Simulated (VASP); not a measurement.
# LaTe (Fm-3m) in VASP: further runs

Aim: see how the results for LaTe move with the level of theory and the settings. Levels: PBE, LDA+U. Tasks: single point.

All numbers are computed with VASP 6.6.1; they aren't measurements. Logs are shortened: lines on timing, memory, paths and dates and some standing lists are left out, and cuts for length are marked.

### 1 Starting point

The structure is cubic, space group Fm-3m (No. 225). Conventional cell: a = 6.436 Å, b = 6.436 Å, c = 6.436 Å, α = 90.00°, β = 90.00°, γ = 90.00°. Around La (site symmetry m-3m) lie 6 Te at 3.22 Å. Around Te (site symmetry m-3m) lie 6 La at 3.22 Å.

### 2 Single point, PBE

run.py

```python
from ase.calculators.vasp import Vasp
from ase.dft.bandgap import bandgap
from ase.io import read

atoms = read('LaTe.cif', primitive_cell=True, subtrans_included=False)
calc = Vasp(
    directory='calc',
    xc='pbe',
    pp='PBE',
    setups='minimal',
    prec='Accurate',
    encut=500,
    ediff=1e-06,
    ismear=0,
    sigma=0.05,
    lreal=False,
    lasph=True,
    nelm=60,
    algo='Fast',
    isif=2,
    lwave=False,
    lcharg=False,
    kpts=[7, 7, 7],
    gamma=True,
    nbands=16,
)
atoms.calc = calc

print('energy (eV):', atoms.get_potential_energy())
print('free energy (eV):', atoms.get_potential_energy(force_consistent=True))
print('forces (eV/A):')
print(atoms.get_forces())
print('stress (eV/A^3, Voigt):', atoms.get_stress())
print('Fermi level (eV):', calc.get_fermi_level())
gap, top, bottom = bandgap(calc)
print('band gap (eV):', gap, 'from (spin, k, band)', top, 'to', bottom)
```

LaTe.cif

```cif
data_LaTe
_cell_length_a 6.43600000
_cell_length_b 6.43600000
_cell_length_c 6.43600000
_cell_angle_alpha 90.00000000
_cell_angle_beta 90.00000000
_cell_angle_gamma 90.00000000
_space_group_name_H-M_alt 'Fm-3m'
_space_group_name_Hall '-F 4 2 3'
_space_group_IT_number 225
loop_
_space_group_symop_operation_xyz
'x,y,z'
'-x,-y,-z'
'-y,x,z'
'y,-x,-z'
'-x,-y,z'
'x,y,-z'
'y,-x,z'
'-y,x,-z'
'x,-y,-z'
'-x,y,z'
'-y,-x,-z'
'y,x,z'
'-x,y,-z'
'x,-y,z'
'y,x,-z'
'-y,-x,z'
'z,x,y'
'-z,-x,-y'
'z,-y,x'
'-z,y,-x'
'z,-x,-y'
'-z,x,y'
'z,y,-x'
'-z,-y,x'
'-z,x,-y'
'z,-x,y'
'-z,-y,-x'
'z,y,x'
'-z,-x,y'
'z,x,-y'
'-z,y,x'
'z,-y,-x'
'y,z,x'
'-y,-z,-x'
'x,z,-y'
'-x,-z,y'
'-y,z,-x'
'y,-z,x'
'-x,z,y'
'x,-z,-y'
'-y,-z,x'
'y,z,-x'
'-x,-z,-y'
'x,z,y'
'y,-z,-x'
'-y,z,x'
'x,-z,y'
'-x,z,-y'
'x,y+1/2,z+1/2'
'-x,-y+1/2,-z+1/2'
'-y,x+1/2,z+1/2'
[... 62 lines left out ...]
'-z+1/2,-x,-y+1/2'
'z+1/2,-y,x+1/2'
'-z+1/2,y,-x+1/2'
'z+1/2,-x,-y+1/2'
'-z+1/2,x,y+1/2'
'z+1/2,y,-x+1/2'
'-z+1/2,-y,x+1/2'
'-z+1/2,x,-y+1/2'
'z+1/2,-x,y+1/2'
'-z+1/2,-y,-x+1/2'
'z+1/2,y,x+1/2'
'-z+1/2,-x,y+1/2'
'z+1/2,x,-y+1/2'
'-z+1/2,y,x+1/2'
'z+1/2,-y,-x+1/2'
'y+1/2,z,x+1/2'
'-y+1/2,-z,-x+1/2'
'x+1/2,z,-y+1/2'
'-x+1/2,-z,y+1/2'
'-y+1/2,z,-x+1/2'
'y+1/2,-z,x+1/2'
'-x+1/2,z,y+1/2'
'x+1/2,-z,-y+1/2'
'-y+1/2,-z,x+1/2'
'y+1/2,z,-x+1/2'
'-x+1/2,-z,-y+1/2'
'x+1/2,z,y+1/2'
'y+1/2,-z,-x+1/2'
'-y+1/2,z,x+1/2'
'x+1/2,-z,y+1/2'
'-x+1/2,z,-y+1/2'
'x+1/2,y+1/2,z'
'-x+1/2,-y+1/2,-z'
'-y+1/2,x+1/2,z'
'y+1/2,-x+1/2,-z'
'-x+1/2,-y+1/2,z'
'x+1/2,y+1/2,-z'
'y+1/2,-x+1/2,z'
'-y+1/2,x+1/2,-z'
'x+1/2,-y+1/2,-z'
'-x+1/2,y+1/2,z'
'-y+1/2,-x+1/2,-z'
'y+1/2,x+1/2,z'
'-x+1/2,y+1/2,-z'
'x+1/2,-y+1/2,z'
'y+1/2,x+1/2,-z'
'-y+1/2,-x+1/2,z'
'z+1/2,x+1/2,y'
'-z+1/2,-x+1/2,-y'
'z+1/2,-y+1/2,x'
'-z+1/2,y+1/2,-x'
'z+1/2,-x+1/2,-y'
'-z+1/2,x+1/2,y'
'z+1/2,y+1/2,-x'
'-z+1/2,-y+1/2,x'
'-z+1/2,x+1/2,-y'
'z+1/2,-x+1/2,y'
'-z+1/2,-y+1/2,-x'
'z+1/2,y+1/2,x'
'-z+1/2,-x+1/2,y'
'z+1/2,x+1/2,-y'
'-z+1/2,y+1/2,x'
'z+1/2,-y+1/2,-x'
'y+1/2,z+1/2,x'
'-y+1/2,-z+1/2,-x'
'x+1/2,z+1/2,-y'
'-x+1/2,-z+1/2,y'
'-y+1/2,z+1/2,-x'
'y+1/2,-z+1/2,x'
'-x+1/2,z+1/2,y'
'x+1/2,-z+1/2,-y'
'-y+1/2,-z+1/2,x'
'y+1/2,z+1/2,-x'
'-x+1/2,-z+1/2,-y'
'x+1/2,z+1/2,y'
'y+1/2,-z+1/2,-x'
'-y+1/2,z+1/2,x'
'x+1/2,-z+1/2,y'
'-x+1/2,z+1/2,-y'
loop_
_atom_site_label
_atom_site_type_symbol
_atom_site_symmetry_multiplicity
_atom_site_Wyckoff_symbol
_atom_site_fract_x
_atom_site_fract_y
_atom_site_fract_z
_atom_site_occupancy
La1 La 4 a 0.0000000000 0.0000000000 0.0000000000 1
Te1 Te 4 b 0.5000000000 0.0000000000 0.0000000000 1
```

Potentials or basis: VASP PAW PBE potentials, release 64 (La, Te).

On the command line:

```
> python run.py
```

The log of the run:

```text
energy (eV): -11.19970869
free energy (eV): -11.2010416
forces (eV/A):
[[ 0.  0. -0.]
 [-0. -0.  0.]]
stress (eV/A^3, Voigt): [-0.00805866 -0.00805866 -0.00805866 -0.         -0.         -0.        ]
Fermi level (eV): 8.45872224
band gap (eV): 0.0 from (spin, k, band) (None, None, None) to (None, None, None)
```

OUTCAR:

```text
ENCUT = 500.000000
   EDIFF = 1.00e-06
   GGA = PE
   PREC = Accurate
   ISIF = 2
   ISMEAR = 0
   NELM = 60
   LASPH = .TRUE.
   LREAL = .FALSE.

 ion  position               nearest neighbor table
   1  0.000  0.000  0.000-   2 3.22   2 3.22   2 3.22   2 3.22   2 3.22   2 3.22
   2  0.500  0.500  0.500-   1 3.22   1 3.22   1 3.22   1 3.22   1 3.22   1 3.22

  LATTYP: Found a face centered cubic cell.
 ALAT       =     6.4360000000

  Lattice vectors:

 A1 = (   0.0000000000,   3.2180000000,   3.2180000000)
 A2 = (   3.2180000000,   0.0000000000,   3.2180000000)
 A3 = (   3.2180000000,   3.2180000000,   0.0000000000)

Analysis of symmetry for initial positions (statically):
=====================================================================
 Subroutine PRICEL returns:
 Original cell was already a primitive cell.

 Routine SETGRP: Setting up the symmetry group for a
 face centered cubic supercell.

 Subroutine GETGRP returns: Found 48 space group operations
 (whereof 48 operations were pure point group operations)
 out of a pool of 48 trial point group operations.

The static configuration has the point symmetry O_h .

Analysis of symmetry for dynamics (positions and initial velocities):
=====================================================================
 Subroutine PRICEL returns:
 Original cell was already a primitive cell.

 Routine SETGRP: Setting up the symmetry group for a
 face centered cubic supercell.

 Subroutine GETGRP returns: Found 48 space group operations
 (whereof 48 operations were pure point group operations)
 out of a pool of 48 trial point group operations.

The dynamic configuration has the point symmetry O_h .

 Subroutine INISYM returns: Found 48 space group operations
 (whereof 48 operations are pure point group operations),
 and found     1 'primitive' translations

----------------------------------------------------------------------------------------

                                     Primitive cell

  volume of cell :      66.6482

  direct lattice vectors                    reciprocal lattice vectors
     0.000000000  3.218000000  3.218000000    -0.155376010  0.155376010  0.155376010
     3.218000000  0.000000000  3.218000000     0.155376010 -0.155376010  0.155376010
     3.218000000  3.218000000  0.000000000     0.155376010  0.155376010 -0.155376010

  length of vectors
     4.550939244  4.550939244  4.550939244     0.269119144  0.269119144  0.269119144
[... 76 lines left out ...]
   EDIFF  = 0.1E-05   stopping-criterion for ELM
   LREAL  =      F    real-space projection
   EDIFFG = 0.1E-04   stopping-criterion for IOM
   NSW    =      0    number of steps for IOM
   IBRION =     -1    ionic relax: 0-MD 1-quasi-New 2-CG
   NFREE  =      0    steps in history (QN), initial steepest desc. (CG)
   ISIF   =      2    stress and relaxation
   ISYM   =      2    0-nonsym 1-usesym 2-fastsym
   POTIM  = 0.5000    time-step for ionic-motion
   TEBEG  =    0.0;   TEEND  =   0.0 temperature during run
   PSTRESS=    0.0 pullay stress
   NELECT =      17.0000    total number of electrons
   NUPDOWN=      -1.0000    fix difference up-down
   EMIN   =  10.00;   EMAX   =-10.00  energy-range for DOS
   EFERMI =   0.00;   METHOD = LEGACY
   ISMEAR =     0;   SIGMA  =   0.05  broadening in eV -4-tet -1-fermi 0-gaus
   EFERMI_NEDOS =   21; number of points for ismear=-14 and -15
   IALGO  =     68    algorithm
   IMIX   =      4    mixing-type and parameters
     AMIX     =   0.40;   BMIX     =  1.00
     AMIX_MAG =   1.60;   BMIX_MAG =  1.00
  volume/ion in A,a.u.               =      33.32       224.88
  Fermi-wavevector in a.u.,A,eV,Ry     =   1.038234  1.961977 14.666116  1.077929
  Thomas-Fermi vector in A             =   2.172708
   LORBIT       =      0    0 simple, 1 ext, 2 COOP (PROOUT), +10 PAW based schemes
   GGA     = PE    functional components
   LHFCALC =     F    Hartree Fock is set to
   AEXX    =    0.0000 exact exchange contribution
   IVDW    =     0    specifies the selected vdW correction
   LEPSILON=     F    determine dielectric tensor
   LRPA    =     F    only Hartree local field effects (RPA)
 non-spin polarized calculation
 RMM-DIIS sequential band-by-band and
 Gauss-broadening in eV      SIGMA  =   0.05
  energy-cutoff  :      500.00
  volume of cell :       66.65
 maximum number of plane-waves:      1716
 NGX is ok and might be reduce to    36
   NGX = 17   NGY = 17   NGZ = 17

 number of electron      16.9999999 magnetization

 Free energy of the ion-electron system (eV)
  ---------------------------------------------------
  ext. energy  EPLUGINS =         0.00000000
  ---------------------------------------------------
  free energy    TOTEN  =       -11.20104160 eV

  energy without entropy =      -11.19837578  energy(sigma->0) =      -11.19970869

 E-fermi :   8.4587     XC(G=0):  -9.5483

 val. band max:        8.3991538450   @ k =   0.1429   0.0000   0.0000
 cond. band min:       8.4698043097   @ k =   0.4286   0.1429   0.0000
 fundamental gap:      0.0706504647
 Fermi energy:         8.4587222395

 k-point     1 :       0.0000    0.0000    0.0000
  band No.  band energies     occupation
      1     -25.1054      2.00000
      2      -8.7691      2.00000
      3      -8.7691      2.00000
      4      -8.7691      2.00000
      5      -3.9525      2.00000
      6       6.0522      2.00000
[... 357 lines left out ...]
      3      -8.9829      2.00000
      4      -8.8757      2.00000
      5      -3.2918      2.00000
      6       4.2384      2.00000
[... 8 lines left out ...]
     15       9.8430      0.00000
     16      10.2216      0.00000

------------------------ aborting loop because EDIFF is reached ----------------------------------------

  FORCE on cell =-STRESS in cart. coord.  units (eV):
  Direction    XX          YY          ZZ          XY          YZ          ZX
  --------------------------------------------------------------------------------------
  -------------------------------------------------------------------------------------
  Total        0.5370948      0.5370948      0.5370948     -0.0000000     -0.0000000      0.0000000
  in kB       12.9114026     12.9114026     12.9114026     -0.0000000     -0.0000000      0.0000000
  external PRESSURE =      12.9114026 kB  Pullay stress =       0.0000000 kB

 VOLUME and BASIS-vectors are now :
 -----------------------------------------------------------------------------
  energy-cutoff  :      500.00
  volume of cell :       66.65
      direct lattice vectors                 reciprocal lattice vectors
     0.000000000  3.218000000  3.218000000    -0.155376010  0.155376010  0.155376010
     3.218000000  0.000000000  3.218000000     0.155376010 -0.155376010  0.155376010
     3.218000000  3.218000000  0.000000000     0.155376010  0.155376010 -0.155376010

 POSITION                                       TOTAL-FORCE (eV/Angst)
 -----------------------------------------------------------------------------------
      0.00000      0.00000      0.00000         0.000000      0.000000     -0.000000
      3.21800      3.21800      3.21800        -0.000000     -0.000000      0.000000
 -----------------------------------------------------------------------------------
    total drift:                                0.000000      0.000000      0.000000

  FREE ENERGIE OF THE ION-ELECTRON SYSTEM (eV)
  ---------------------------------------------------
  free  energy   TOTEN  =       -11.2010416002 eV

  energy  without entropy=      -11.1983757807  energy(sigma->0) =      -11.19970869
```

INCAR:

```text
ENCUT = 500.000000
SIGMA = 0.050000
EDIFF = 1.00e-06
ALGO = Fast
GGA = PE
PREC = Accurate
ISIF = 2
ISMEAR = 0
NBANDS = 16
NELM = 60
LASPH = .TRUE.
LCHARG = .FALSE.
LWAVE = .FALSE.
LREAL = .FALSE.
```

It took 28 s on 1 thread of AMD EPYC 9R45 (Zen 5), shared host; peak memory 0.19 GiB.

Results:

- Free energy: -11.2010 eV
- Pressure: 1.3 GPa
- Band gap on the k mesh: none (metal or under the smearing width)

Levels at points of the mesh, in eV from the Fermi level:
| k point | band 6 | band 7 | band 8 | band 9 | band 10 | band 11 | band 12 | band 13 |
| --- | --- | --- | --- | --- | --- | --- | --- | --- |
| (0.00, 0.00, 0.00) | -2.41 | -2.41 | -2.41 | -0.10 | -0.10 | -0.10 | 0.55 | 0.56 |

[end of part 1 of 2]
